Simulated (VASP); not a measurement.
# Cd2SeS (P3m1) in VASP: single point with BLYP

Aim: the single point of Cd2SeS with BLYP.

Everything below comes from runs of VASP 6.6.1. Logs are shortened: lines on timing, memory, paths and dates and some standing lists are left out, and cuts for length are marked.

## (1) The cell of the first run

The structure is trigonal, space group P3m1 (No. 156). Conventional cell: a = 4.298 Å, b = 4.298 Å, c = 7.008 Å, α = 90.00°, β = 90.00°, γ = 120.00°. Cd (site symmetry 3m) has 1 S at 2.58 Å and 3 Se at 2.66 Å within 3.4 Å. Cd (site symmetry 3m) has 3 S at 2.60 Å and 1 Se at 2.69 Å within 3.4 Å. Se (site symmetry 3m) has 4 Cd at 2.66 to 2.69 Å within 3.5 Å. S (site symmetry 3m) has 4 Cd at 2.58 to 2.60 Å within 3.4 Å.

## (2) Single point, BLYP

Contents of INCAR:

```
AGGAC = 1.0 ; AGGAX = 1.0
ALDAC = 0.0 ; ALDAX = 1.0
ALGO = Normal ; EDIFF = 1E-6
ENCUT = 500 ; GGA = B5
GGA_COMPAT = False ; ISIF = 2
ISMEAR = 0 ; LASPH = True
LCHARG = True ; LELF = True
LREAL = False ; LVHAR = True
LWAVE = False ; NBANDS = 26
NELM = 120 ; PREC = Accurate
SIGMA = 0.01
```

Contents of KPOINTS:

```
k-points
0
Gamma
  6 6 4
```

Contents of POSCAR:

```
Cd2SeS
1.0
    4.2976520000      0.0000000000      0.0000000000
   -2.1488260000      3.7218760000      0.0000000000
    0.0000000000      0.0000000000      7.0078730000
Cd Se S
2 1 1
Direct
    0.0000000000      0.0000000000      0.4902270000
    0.3333333333      0.6666666667      0.0096440000
    0.3333333333      0.6666666667      0.6257460000
    0.0000000000      0.0000000000      0.1223820000
```

Potentials or basis: VASP PAW PBE potentials, release 64 (Cd, Se, S).

Command:

```sh
cat potpaw_PBE.64/Cd/POTCAR potpaw_PBE.64/Se/POTCAR potpaw_PBE.64/S/POTCAR > POTCAR
mpirun -np 1 vasp_std > vasp.out
```

OUTCAR:

```text
EDIFF = 1E-6
   ENCUT = 500
   GGA = B5
   ISIF = 2
   ISMEAR = 0
   LASPH = True
   LREAL = False
   NELM = 120
   PREC = Accurate

 ion  position               nearest neighbor table
   1  0.000  0.000  0.490-   4 2.58   3 2.66   3 2.66   3 2.66
   2  0.333  0.667  0.010-   4 2.60   4 2.60   4 2.60   3 2.69
   3  0.333  0.667  0.626-   1 2.66   1 2.66   1 2.66   2 2.69
   4  0.000  0.000  0.122-   1 2.58   2 2.60   2 2.60   2 2.60

  LATTYP: Found a hexagonal cell.
 ALAT       =     4.2976520000
 C/A-ratio  =     1.6306283059

  Lattice vectors:

 A1 = (   4.2976520000,   0.0000000000,   0.0000000000)
 A2 = (  -2.1488260000,   3.7218760000,   0.0000000000)
 A3 = (   0.0000000000,   0.0000000000,   7.0078730000)

Analysis of symmetry for initial positions (statically):
=====================================================================
 Subroutine PRICEL returns:
 Original cell was already a primitive cell.

 Routine SETGRP: Setting up the symmetry group for a
 hexagonal supercell.

 Subroutine GETGRP returns: Found  6 space group operations
 (whereof  6 operations were pure point group operations)
 out of a pool of 24 trial point group operations.

The static configuration has the point symmetry C_3v.

Analysis of symmetry for dynamics (positions and initial velocities):
=====================================================================
 Subroutine PRICEL returns:
 Original cell was already a primitive cell.

 Routine SETGRP: Setting up the symmetry group for a
 hexagonal supercell.

 Subroutine GETGRP returns: Found  6 space group operations
 (whereof  6 operations were pure point group operations)
 out of a pool of 24 trial point group operations.

The dynamic configuration has the point symmetry C_3v.

 Subroutine INISYM returns: Found  6 space group operations
 (whereof  6 operations are pure point group operations),
 and found     1 'primitive' translations

----------------------------------------------------------------------------------------

                                     Primitive cell

  volume of cell :     112.0932

  direct lattice vectors                    reciprocal lattice vectors
     4.297652000  0.000000000  0.000000000     0.232685196  0.134340854  0.000000000
    -2.148826000  3.721876000  0.000000000     0.000000000  0.268681708  0.000000000
     0.000000000  0.000000000  7.007873000     0.000000000  0.000000000  0.142696650

  length of vectors
     4.297652000  4.297652166  7.007873000     0.268681718  0.268681708  0.142696650

  position of ions in fractional coordinates (direct lattice)
     0.000000000  0.000000000  0.490227000
     0.333333333  0.666666667  0.009644000
     0.333333333  0.666666667  0.625746000
     0.000000000  0.000000000  0.122382000

  ion indices of the primitive-cell ions
   primitive index   ion index
                 1           1
                 2           2
                 3           3
                 4           4

----------------------------------------------------------------------------------------

 KPOINTS: k-points

Automatic generation of k-mesh.
 Grid dimensions read from file:
 generate k-points for:    6    6    4

 Generating k-lattice:

  Cartesian coordinates                     Fractional coordinates (reciprocal lattice)
     0.038780866  0.022390142  0.000000000     0.166666667 -0.000000000  0.000000000
     0.000000000  0.044780285  0.000000000     0.000000000  0.166666667  0.000000000
     0.000000000  0.000000000  0.035674162     0.000000000  0.000000000  0.250000000

  Length of vectors
     0.044780286  0.044780285  0.035674162

  Shift w.r.t. Gamma in fractional coordinates (k-lattice)
     0.000000000  0.000000000  0.000000000

 Subroutine IBZKPT returns following result:
 ===========================================

 Found     24 irreducible k-points:

 Following reciprocal coordinates:
            Coordinates               Weight
  0.000000  0.000000  0.000000      1.000000
  0.166667 -0.000000  0.000000      6.000000
  0.333333 -0.000000  0.000000      6.000000
  0.500000 -0.000000  0.000000      3.000000
  0.166667  0.166667  0.000000      6.000000
  0.333333  0.166667  0.000000     12.000000
[... 16 lines left out ...]
  0.333333  0.166667  0.500000     12.000000
  0.333333  0.333333  0.500000      2.000000
   k-points           NKPTS =     24   k-points in BZ     NKDIM =     24   number of bands    NBANDS=     26
   number of dos      NEDOS =    301   number of ions     NIONS =      4
   total plane-waves  NPLWV =  55296
   dimension x,y,z NGX =    32 NGY =   32 NGZ =   54
   dimension x,y,z NGXF=    64 NGYF=   64 NGZF=  108
   ions per type =               2   1   1
   NGX,Y,Z   is equivalent  to a cutoff of  12.38, 12.38, 12.81 a.u.
   NGXF,Y,Z  is equivalent  to a cutoff of  24.76, 24.76, 25.62 a.u.
 SYSTEM =  unknown system
   PREC   = accura    normal or accurate (medium, high low for compatibility)
   ISTART =      0    job   : 0-new  1-cont  2-samecut
   ICHARG =      2    charge: 1-file 2-atom 10-const
   ISPIN  =      1    spin polarized calculation?
   LNONCOLLINEAR =      F non collinear calculations
   LSORBIT =      F    spin-orbit coupling
   LASPH  =      T    aspherical Exc in radial PAW
   ENCUT  =  500.0 eV  36.75 Ry    6.06 a.u.   7.84  7.84 12.78*2*pi/ulx,y,z
   NELM   =    120;   NELMIN=  2; NELMDL= -5     # of ELM steps
   EDIFF  = 0.1E-05   stopping-criterion for ELM
   LREAL  =      F    real-space projection
   EDIFFG = 0.1E-04   stopping-criterion for IOM
   NSW    =      0    number of steps for IOM
   IBRION =     -1    ionic relax: 0-MD 1-quasi-New 2-CG
   NFREE  =      0    steps in history (QN), initial steepest desc. (CG)
   ISIF   =      2    stress and relaxation
   ISYM   =      2    0-nonsym 1-usesym 2-fastsym
   POTIM  = 0.5000    time-step for ionic-motion
   TEBEG  =    0.0;   TEEND  =   0.0 temperature during run
   PSTRESS=    0.0 pullay stress
   NELECT =      36.0000    total number of electrons
   NUPDOWN=      -1.0000    fix difference up-down
   EMIN   =  10.00;   EMAX   =-10.00  energy-range for DOS
   EFERMI =   0.00;   METHOD = LEGACY
   ISMEAR =     0;   SIGMA  =   0.01  broadening in eV -4-tet -1-fermi 0-gaus
   EFERMI_NEDOS =   21; number of points for ismear=-14 and -15
   IALGO  =     38    algorithm
   IMIX   =      4    mixing-type and parameters
     AMIX     =   0.40;   BMIX     =  1.00
     AMIX_MAG =   1.60;   BMIX_MAG =  1.00
  volume/ion in A,a.u.               =      28.02       189.11
  Fermi-wavevector in a.u.,A,eV,Ry     =   1.121113  2.118595 17.101072  1.256893
  Thomas-Fermi vector in A             =   2.257764
   LORBIT       =      0    0 simple, 1 ext, 2 COOP (PROOUT), +10 PAW based schemes
   GGA     = B5    functional components
   LHFCALC =     F    Hartree Fock is set to
   AEXX    =    0.0000 exact exchange contribution
   IVDW    =     0    specifies the selected vdW correction
   LEPSILON=     F    determine dielectric tensor
   LRPA    =     F    only Hartree local field effects (RPA)
 non-spin polarized calculation
 Gauss-broadening in eV      SIGMA  =   0.01
  energy-cutoff  :      500.00
  volume of cell :      112.09
 maximum number of plane-waves:      2864
 NGX is ok and might be reduce to    32
   NGX = 15   NGY = 15   NGZ = 25

 number of electron      36.0000001 magnetization

 Free energy of the ion-electron system (eV)
  ---------------------------------------------------
  ext. energy  EPLUGINS =         0.00000000
  ---------------------------------------------------
  free energy    TOTEN  =        -9.68130612 eV

  energy without entropy =       -9.68130612  energy(sigma->0) =       -9.68130612

 E-fermi :   1.2144     XC(G=0):  -8.2805

 val. band max:        1.1440204364   @ k =   0.0000   0.0000   0.0000
 cond. band min:       1.7725697181   @ k =   0.0000   0.0000   0.0000
 fundamental gap:      0.6285492817
 Fermi energy:         1.2143777133

 k-point     1 :       0.0000    0.0000    0.0000
  band No.  band energies     occupation
      1     -11.1370      2.00000
      2     -10.7694      2.00000
      3      -6.6701      2.00000
      4      -6.6701      2.00000
      5      -6.6569      2.00000
      6      -6.5602      2.00000
[... 18 lines left out ...]
     25       8.2890      0.00000
     26       8.5743      0.00000

 k-point     2 :       0.1667   -0.0000    0.0000
  band No.  band energies     occupation
      1     -11.0609      2.00000
      2     -10.7353      2.00000
      3      -6.6405      2.00000
      4      -6.6388      2.00000
      5      -6.6032      2.00000
      6      -6.5251      2.00000
[... 18 lines left out ...]
     25       8.3478      0.00000
     26       8.8322      0.00000

 k-point     3 :       0.3333   -0.0000    0.0000
  band No.  band energies     occupation
      1     -10.8978      2.00000
      2     -10.6762      2.00000
      3      -6.5972      2.00000
      4      -6.5892      2.00000
      5      -6.4864      2.00000
      6      -6.4564      2.00000
[... 18 lines left out ...]
     25       9.1515      0.00000
     26       9.4676      0.00000

 k-point     4 :       0.5000   -0.0000    0.0000
  band No.  band energies     occupation
      1     -10.8051      2.00000
      2     -10.6572      2.00000
      3      -6.5826      2.00000
      4      -6.5734      2.00000
      5      -6.4469      2.00000
      6      -6.4237      2.00000
[... 18 lines left out ...]
     25       9.0421      0.00000
     26      10.7918      0.00000
[... 496 lines left out ...]
      1     -10.8635      2.00000
      2     -10.7556      2.00000
      3      -6.5925      2.00000
      4      -6.5722      2.00000
      5      -6.5237      2.00000
      6      -6.5039      2.00000
[... 18 lines left out ...]
     25       8.6508      0.00000
     26       8.8251      0.00000

 k-point    23 :       0.3333    0.1667    0.5000
  band No.  band energies     occupation
      1     -10.7740      2.00000
      2     -10.6760      2.00000
      3      -6.5614      2.00000
      4      -6.5407      2.00000
      5      -6.5107      2.00000
      6      -6.4659      2.00000
[... 18 lines left out ...]
     25       9.0502      0.00000
     26       9.3478      0.00000

 k-point    24 :       0.3333    0.3333    0.5000
  band No.  band energies     occupation
      1     -10.7449      2.00000
      2     -10.6503      2.00000
      3      -6.5400      2.00000
      4      -6.5356      2.00000
      5      -6.4966      2.00000
      6      -6.4643      2.00000
[... 18 lines left out ...]
     25       9.8055      0.00000
     26      10.1033      0.00000

------------------------ aborting loop because EDIFF is reached ----------------------------------------

  FORCE on cell =-STRESS in cart. coord.  units (eV):
  Direction    XX          YY          ZZ          XY          YZ          ZX
  --------------------------------------------------------------------------------------
  -------------------------------------------------------------------------------------
  Total        1.9208983      1.9208985      1.9992700      0.0000000      0.0000000      0.0000000
  in kB       27.4558942     27.4558971     28.5760801      0.0000000      0.0000000      0.0000000
  external PRESSURE =      27.8292905 kB  Pullay stress =       0.0000000 kB

 VOLUME and BASIS-vectors are now :
 -----------------------------------------------------------------------------
  energy-cutoff  :      500.00
  volume of cell :      112.09
      direct lattice vectors                 reciprocal lattice vectors
     4.297652000  0.000000000  0.000000000     0.232685196  0.134340854  0.000000000
    -2.148826000  3.721876000  0.000000000     0.000000000  0.268681708  0.000000000
     0.000000000  0.000000000  7.007873000     0.000000000  0.000000000  0.142696650

 POSITION                                       TOTAL-FORCE (eV/Angst)
 -----------------------------------------------------------------------------------
      0.00000      0.00000      3.43545         0.000000     -0.000000     -0.039913
     -0.00000      2.48125      0.06758         0.000000      0.000000      0.014051
     -0.00000      2.48125      4.38515        -0.000000      0.000000      0.051768
      0.00000      0.00000      0.85764        -0.000000     -0.000000     -0.025906
 -----------------------------------------------------------------------------------
    total drift:                                0.000000      0.000001     -0.000320

  FREE ENERGIE OF THE ION-ELECTRON SYSTEM (eV)
  ---------------------------------------------------
  free  energy   TOTEN  =        -9.6813061249 eV

  energy  without entropy=       -9.6813061249  energy(sigma->0) =       -9.68130612
```

It took 1.7 min on 1 thread of Intel Xeon 8481C, shared host; peak memory 0.26 GiB.

Results:

* Free energy: -9.6813 eV
* Pressure: 2.8 GPa
* Largest force: 0.052 eV/Å
* Band gap on the k mesh: 0.63 eV

Forces on the atoms (eV/Å):
```
Cd   0.000  0.000 -0.040
Cd   0.000  0.000  0.014
Se   0.000  0.000  0.052
S    0.000  0.000 -0.026
```

Stress tensor (GPa, compression positive):
```
2.75 0.00 0.00
0.00 2.75 0.00
0.00 0.00 2.86
```

Caveat: semilocal functionals underestimate gaps, and a narrow one can read as zero; the PAW data sets were made with another functional, which shifts forces and pressure a little.
